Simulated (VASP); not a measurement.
# NbMoS4 (P-6m2) in VASP: a series of runs

The runs below take NbMoS4 through single point, with PBE.

All numbers are computed with VASP 6.6.1; they aren't measurements. Logs are shortened: lines on timing, memory, paths and dates and some standing lists are left out, and cuts for length are marked.

## 1. The cell of the first run

It takes space group P-6m2 (No. 187, hexagonal). Conventional cell: a = 3.265 Å, b = 3.265 Å, c = 13.494 Å, α = 90.00°, β = 90.00°, γ = 120.00°. Within 3.3 Å of Nb (site symmetry -6m2) lie 6 S at 2.47 Å and 6 Nb at 3.26 Å. Mo (site symmetry -6m2) has 6 S at 2.43 Å and 6 Mo at 3.26 Å within 3.3 Å. S (site symmetry 3m) has 3 Nb at 2.47 Å and 7 S at 3.18 to 3.26 Å within 3.3 Å. Within 3.3 Å of S (site symmetry 3m) lie 3 Mo at 2.43 Å and 7 S at 3.07 to 3.26 Å.

## 2. Single point, PBE, collinear spin

File INCAR:

```
  PREC = Accurate
  ENCUT = 500
  EDIFF = 1E-6
  ISMEAR = 0
  SIGMA = 0.1
  LREAL = False
  LASPH = True
  NELM = 200
  ALGO = Normal
  ISIF = 2
  LWAVE = False
  LCHARG = False
  ISPIN = 2
  MAGMOM = 0 1 0 0 0 0
  LORBIT = 11
  LMAXMIX = 4
  GGA = PE
  NBANDS = 38
  GGA_COMPAT = False
```

File KPOINTS:

```
regular mesh
0
Gamma
  6 6 2
```

File POSCAR:

```
NbMoS4
1.0
    3.2649186817      0.0000000000      0.0000000000
   -1.6324593408      2.8275025196      0.0000000000
    0.0000000000      0.0000000000     13.4938047317
Nb Mo S
1 1 4
Direct
    0.0000000000      0.0000000000      0.0000000000
    0.0000000000      0.0000000000      0.5000000000
    0.3333333333      0.6666666667      0.1178921518
    0.6666666667      0.3333333333      0.6136797639
    0.3333333333      0.6666666667      0.8821078482
    0.6666666667      0.3333333333      0.3863202361
```

Potentials or basis: VASP PAW PBE potentials, release 64 (Nb_sv, Mo_sv, S).

Launch:

```
$ cat potpaw_PBE.64/Nb_sv/POTCAR potpaw_PBE.64/Mo_sv/POTCAR potpaw_PBE.64/S/POTCAR > POTCAR
$ mpirun -np 1 vasp_std > vasp.out
```

OUTCAR:

```text
PREC = Accurate
   ENCUT = 500
   EDIFF = 1E-6
   ISMEAR = 0
   LREAL = False
   LASPH = True
   NELM = 200
   ISIF = 2
   ISPIN = 2
   LORBIT = 11
   GGA = PE

 ion  position               nearest neighbor table
   1  0.000  0.000  0.000-   3 2.47   5 2.47   3 2.47   5 2.47   3 2.47   5 2.47
   2  0.000  0.000  0.500-   4 2.43   6 2.43   4 2.43   6 2.43   4 2.43   6 2.43
   3  0.333  0.667  0.118-   1 2.47   1 2.47   1 2.47
   4  0.667  0.333  0.614-   2 2.43   2 2.43   2 2.43
   5  0.333  0.667  0.882-   1 2.47   1 2.47   1 2.47
   6  0.667  0.333  0.386-   2 2.43   2 2.43   2 2.43

  LATTYP: Found a hexagonal cell.
 ALAT       =     3.2649186817
 C/A-ratio  =     4.1329680912

  Lattice vectors:

 A1 = (   3.2649186817,   0.0000000000,   0.0000000000)
 A2 = (  -1.6324593408,   2.8275025196,   0.0000000000)
 A3 = (   0.0000000000,   0.0000000000,  13.4938047317)

Analysis of symmetry for initial positions (statically):
=====================================================================
 Subroutine PRICEL returns:
 Original cell was already a primitive cell.

 Routine SETGRP: Setting up the symmetry group for a
 hexagonal supercell.

 Subroutine GETGRP returns: Found 12 space group operations
 (whereof 12 operations were pure point group operations)
 out of a pool of 24 trial point group operations.

The static configuration has the point symmetry D_3h.

Analysis of symmetry for dynamics (positions and initial velocities):
=====================================================================
 Subroutine PRICEL returns:
 Original cell was already a primitive cell.

 Routine SETGRP: Setting up the symmetry group for a
 hexagonal supercell.

 Subroutine GETGRP returns: Found 12 space group operations
 (whereof 12 operations were pure point group operations)
 out of a pool of 24 trial point group operations.

The dynamic configuration has the point symmetry D_3h.

Analysis of structural, dynamic, and magnetic symmetry:
=====================================================================
 Subroutine PRICEL returns:
 Original cell was already a primitive cell.

 Routine SETGRP: Setting up the symmetry group for a
 hexagonal supercell.

 Subroutine GETGRP returns: Found 12 space group operations
 (whereof 12 operations were pure point group operations)
[... 130 lines left out ...]
 spin polarized calculation
 Gauss-broadening in eV      SIGMA  =   0.10
  energy-cutoff  :      500.00
  volume of cell :      124.57
 maximum number of plane-waves:      3192
 NGX is ok and might be reduce to    24
   NGX = 11   NGY = 11   NGZ = 49

 number of electron      51.0000000 magnetization       0.0216804

 number of electron      51.0000000 magnetization      -0.2764952

 Free energy of the ion-electron system (eV)
  ---------------------------------------------------
  ext. energy  EPLUGINS =         0.00000000
  ---------------------------------------------------
  free energy    TOTEN  =       -43.39952057 eV

  energy without entropy =      -43.38485743  energy(sigma->0) =      -43.39218900

 E-fermi :   5.4440     XC(G=0):  -9.8708

 val. band max:        5.4107698784   @ k =   0.3333   0.1667   0.5000
 cond. band min:       5.4664248035   @ k =   0.0000   0.0000   0.5000
 fundamental gap:      0.0556549252
 Fermi energy:         5.4440398835

 spin component 1

 k-point     1 :       0.0000    0.0000    0.0000
  band No.  band energies     occupation
      1     -55.9081      1.00000
      2     -49.3569      1.00000
      3     -30.0051      1.00000
      4     -29.8772      1.00000
      5     -29.8772      1.00000
      6     -25.4859      1.00000
[... 549 lines left out ...]
     36      12.5756      0.00000
     37      12.9203      0.00000
 Fermi energy:         5.4440398835

 spin component 2

 k-point     1 :       0.0000    0.0000    0.0000
  band No.  band energies     occupation
      1     -55.9079      1.00000
      2     -49.4661      1.00000
      3     -30.0046      1.00000
      4     -29.8771      1.00000
      5     -29.8771      1.00000
      6     -25.5787      1.00000
[... 549 lines left out ...]
     36      12.5743      0.00000
     37      12.8759      0.00000
 [bands above 37 left out]

------------------------ aborting loop because EDIFF is reached ----------------------------------------

  FORCE on cell =-STRESS in cart. coord.  units (eV):
  Direction    XX          YY          ZZ          XY          YZ          ZX
  --------------------------------------------------------------------------------------
  -------------------------------------------------------------------------------------
  Total        0.0448877      0.0448877     -0.0583518      0.0000000      0.0000000      0.0000000
  in kB        0.5773357      0.5773357     -0.7505074      0.0000000      0.0000000      0.0000000
  external PRESSURE =       0.1347213 kB  Pullay stress =       0.0000000 kB

 VOLUME and BASIS-vectors are now :
 -----------------------------------------------------------------------------
  energy-cutoff  :      500.00
  volume of cell :      124.57
      direct lattice vectors                 reciprocal lattice vectors
     3.264918682  0.000000000  0.000000000     0.306286342  0.176834502  0.000000000
    -1.632459341  2.827502520  0.000000000     0.000000000  0.353669004  0.000000000
     0.000000000  0.000000000 13.493804732     0.000000000  0.000000000  0.074108083

 POSITION                                       TOTAL-FORCE (eV/Angst)
 -----------------------------------------------------------------------------------
      0.00000      0.00000      0.00000        -0.000000      0.000000      0.000000
      0.00000      0.00000      6.74690        -0.000000      0.000000      0.000000
     -0.00000      1.88500      1.59081         0.000000     -0.000000     -0.052842
      1.63246      0.94250      8.28087         0.000000      0.000000      0.017778
     -0.00000      1.88500     11.90299        -0.000000      0.000000      0.052842
      1.63246      0.94250      5.21293         0.000000      0.000000     -0.017778
 -----------------------------------------------------------------------------------
    total drift:                                0.000000     -0.000000      0.000000

  FREE ENERGIE OF THE ION-ELECTRON SYSTEM (eV)
  ---------------------------------------------------
  free  energy   TOTEN  =       -43.3995205664 eV

  energy  without entropy=      -43.3848574299  energy(sigma->0) =      -43.39218900

 total charge

# of ion       s       p       d       tot
------------------------------------------
    1        2.167   6.054   2.379  10.599
    2        2.281   6.201   3.881  12.363
    3        1.357   2.370   0.000   3.727
    4        1.363   2.325   0.000   3.687
    5        1.357   2.370   0.000   3.727
    6        1.363   2.325   0.000   3.687
--------------------------------------------------
tot          9.887  21.643   6.260  37.790

 magnetization (x)

# of ion       s       p       d       tot
------------------------------------------
    1       -0.002  -0.004  -0.157  -0.163
    2        0.000   0.000   0.000   0.000
    3       -0.000  -0.008   0.000  -0.008
    4        0.000   0.000   0.000   0.000
    5       -0.000  -0.008   0.000  -0.008
    6        0.000   0.000   0.000   0.000
--------------------------------------------------
tot         -0.002  -0.020  -0.157  -0.179
```

It took 5.7 min on 1 thread of Intel Xeon 8259CL, shared host; peak memory 0.31 GiB.

What came out:

```yaml
Free_energy: -43.3995 eV
Pressure: 0.0 GPa
Largest_force: 0.053 eV/Å
Net_moment: -0.28 μB per cell
Site_moments: Nb -0.16; Mo +0.00; S -0.01, +0.00 (each value once) μB
Valence_electrons_inside_the_program's_atomic_spheres: Nb 10.60; Mo 12.36; S 3.73, 3.69 (each value once)
```

Forces in eV/Å, atoms in the order of the input:
```
Nb   0.000  0.000  0.000
Mo   0.000  0.000  0.000
S    0.000  0.000 -0.053
S    0.000  0.000  0.018
S    0.000  0.000  0.053
S    0.000  0.000 -0.018
```

Stress tensor (GPa, compression positive):
```
 0.06  0.00  0.00
 0.00  0.06  0.00
 0.00  0.00 -0.08
```

Levels at points of the mesh, in eV from the Fermi level:
Spin up:
```
           k point  band 23  band 24  band 25  band 26  band 27  band 28
(0.00, 0.00, 0.00)    -1.05    -1.05    -0.21     0.91     2.18     2.18
(0.50, 0.00, 0.00)    -1.51    -0.98    -0.85    -0.06     1.56     2.07
(0.00, 0.00, 0.50)    -1.05    -1.05     0.02     0.88     2.18     2.18
(0.50, 0.00, 0.50)    -1.59    -0.94    -0.85    -0.05     1.56     2.07
```
Spin down:
| k point | band 24 | band 25 | band 26 | band 27 | band 28 | band 29 |
| --- | --- | --- | --- | --- | --- | --- |
| (0.00, 0.00, 0.00) | -1.08 | -0.23 | 0.78 | 2.18 | 2.18 | 2.49 |
| (0.50, 0.00, 0.00) | -0.98 | -0.88 | -0.24 | 1.56 | 2.07 | 3.16 |
| (0.00, 0.00, 0.50) | -1.09 | 0.02 | 0.74 | 2.18 | 2.18 | 2.49 |
| (0.50, 0.00, 0.50) | -0.94 | -0.88 | -0.24 | 1.56 | 2.07 | 3.16 |

Caveat: the k points lie up to 0.37 Å⁻¹ apart; this functional lacks dispersion, which binds the layers, so the pressure and a relaxed spacing across them are unreliable.

## 3. Single point, PBE, collinear spin

This run uses another cell than the first one, of 21.43 Å³/atom.

File INCAR:

```
PREC = Accurate
ENCUT = 500
EDIFF = 1E-6
ISMEAR = 0
SIGMA = 0.1
LREAL = False
LASPH = True
NELM = 200
ALGO = Normal
ISIF = 2
LWAVE = False
LCHARG = False
ISPIN = 2
MAGMOM = 0 1 0 0 0 0
LORBIT = 11
LMAXMIX = 4
GGA = PE
NBANDS = 38
GGA_COMPAT = False
```

KPOINTS is that of step 2.

File POSCAR:

```
NbMoS4
1.0
    3.4092375600      0.0000000000      0.0000000000
   -1.7046187800      2.9524863300      0.0000000000
    0.0000000000      0.0000000000     12.7763286800
Nb Mo S
1 1 4
Direct
    0.0000000000      0.0000000000      0.0000000000
    0.0000000000      0.0000000000      0.5000000000
    0.3333333300      0.6666666700      0.1238114200
    0.6666666700      0.3333333300      0.6238114200
    0.3333333300      0.6666666700      0.8761885800
    0.6666666700      0.3333333300      0.3761885800
```

Potentials or basis: VASP PAW PBE potentials, release 64 (Nb_sv, Mo_sv, S).

Launch:

```
$ cat potpaw_PBE.64/Nb_sv/POTCAR potpaw_PBE.64/Mo_sv/POTCAR potpaw_PBE.64/S/POTCAR > POTCAR
$ mpirun -np 1 vasp_std > vasp.out
```

Run time: 5.9 min. Hardware: 1 thread of Intel Xeon 8259CL, shared host; peak memory 0.37 GiB.

The run converged. Its results:

```
Free energy                                           : -42.9407 eV
Pressure                                              : -9.7 GPa
Largest force                                         : 1.389 eV/Å
Net moment                                            : -0.47 μB per cell
Site moments                                          : Nb -0.30; Mo -0.00; S -0.00, +0.00 (each value once) μB
Valence electrons inside the program's atomic spheres : Nb 10.48; Mo 12.13; S 3.70, 3.64 (each value once)
```

Forces on the atoms (eV/Å):
```
Nb   0.000  0.000  0.000
Mo   0.000  0.000  0.000
S    0.000  0.000 -0.646
S    0.000  0.000 -1.389
S    0.000  0.000  0.646
S    0.000  0.000  1.389
```

Stress tensor (GPa, compression positive):
```
-10.77   0.00   0.00
  0.00 -10.77   0.00
  0.00   0.00  -7.46
```

Levels at points of the mesh, in eV from the Fermi level:
Spin up:
| k point | band 21 | band 22 | band 23 | band 24 | band 25 | band 26 | band 27 | band 28 | band 29 | band 30 |
| --- | --- | --- | --- | --- | --- | --- | --- | --- | --- | --- |
| (0.00, 0.00, 0.00) | -1.95 | -1.33 | -1.33 | -0.54 | -0.11 | 1.13 | 1.84 | 1.84 | 2.05 | 2.05 |
| (0.50, 0.00, 0.00) | -2.14 | -1.63 | -1.21 | -1.18 | -0.85 | 0.01 | 1.23 | 1.63 | 2.79 | 2.86 |
| (0.00, 0.00, 0.50) | -1.59 | -1.42 | -1.33 | -1.33 | 0.17 | 1.15 | 1.85 | 1.85 | 2.05 | 2.05 |
| (0.50, 0.00, 0.50) | -1.88 | -1.62 | -1.53 | -1.19 | -0.77 | 0.03 | 1.23 | 1.63 | 2.78 | 2.84 |
Spin down:
| k point | band 22 | band 23 | band 24 | band 25 | band 26 | band 27 | band 28 | band 29 | band 30 | band 31 |
| --- | --- | --- | --- | --- | --- | --- | --- | --- | --- | --- |
| (0.00, 0.00, 0.00) | -1.40 | -1.40 | -0.56 | -0.15 | 0.88 | 1.84 | 1.84 | 2.05 | 2.05 | 2.67 |
| (0.50, 0.00, 0.00) | -1.63 | -1.24 | -1.22 | -0.86 | -0.31 | 1.23 | 1.63 | 2.47 | 2.84 | 2.85 |
| (0.00, 0.00, 0.50) | -1.44 | -1.40 | -1.40 | 0.17 | 0.88 | 1.85 | 1.85 | 2.05 | 2.05 | 2.67 |
| (0.50, 0.00, 0.50) | -1.62 | -1.57 | -1.23 | -0.77 | -0.30 | 1.23 | 1.63 | 2.46 | 2.74 | 2.99 |

Caveat: the cell stands under tension; this functional lacks dispersion, which binds the layers, so the pressure and a relaxed spacing across them are unreliable; forces of over 1 eV/Å act on the atoms, so gaps and moduli don't describe the material at rest.
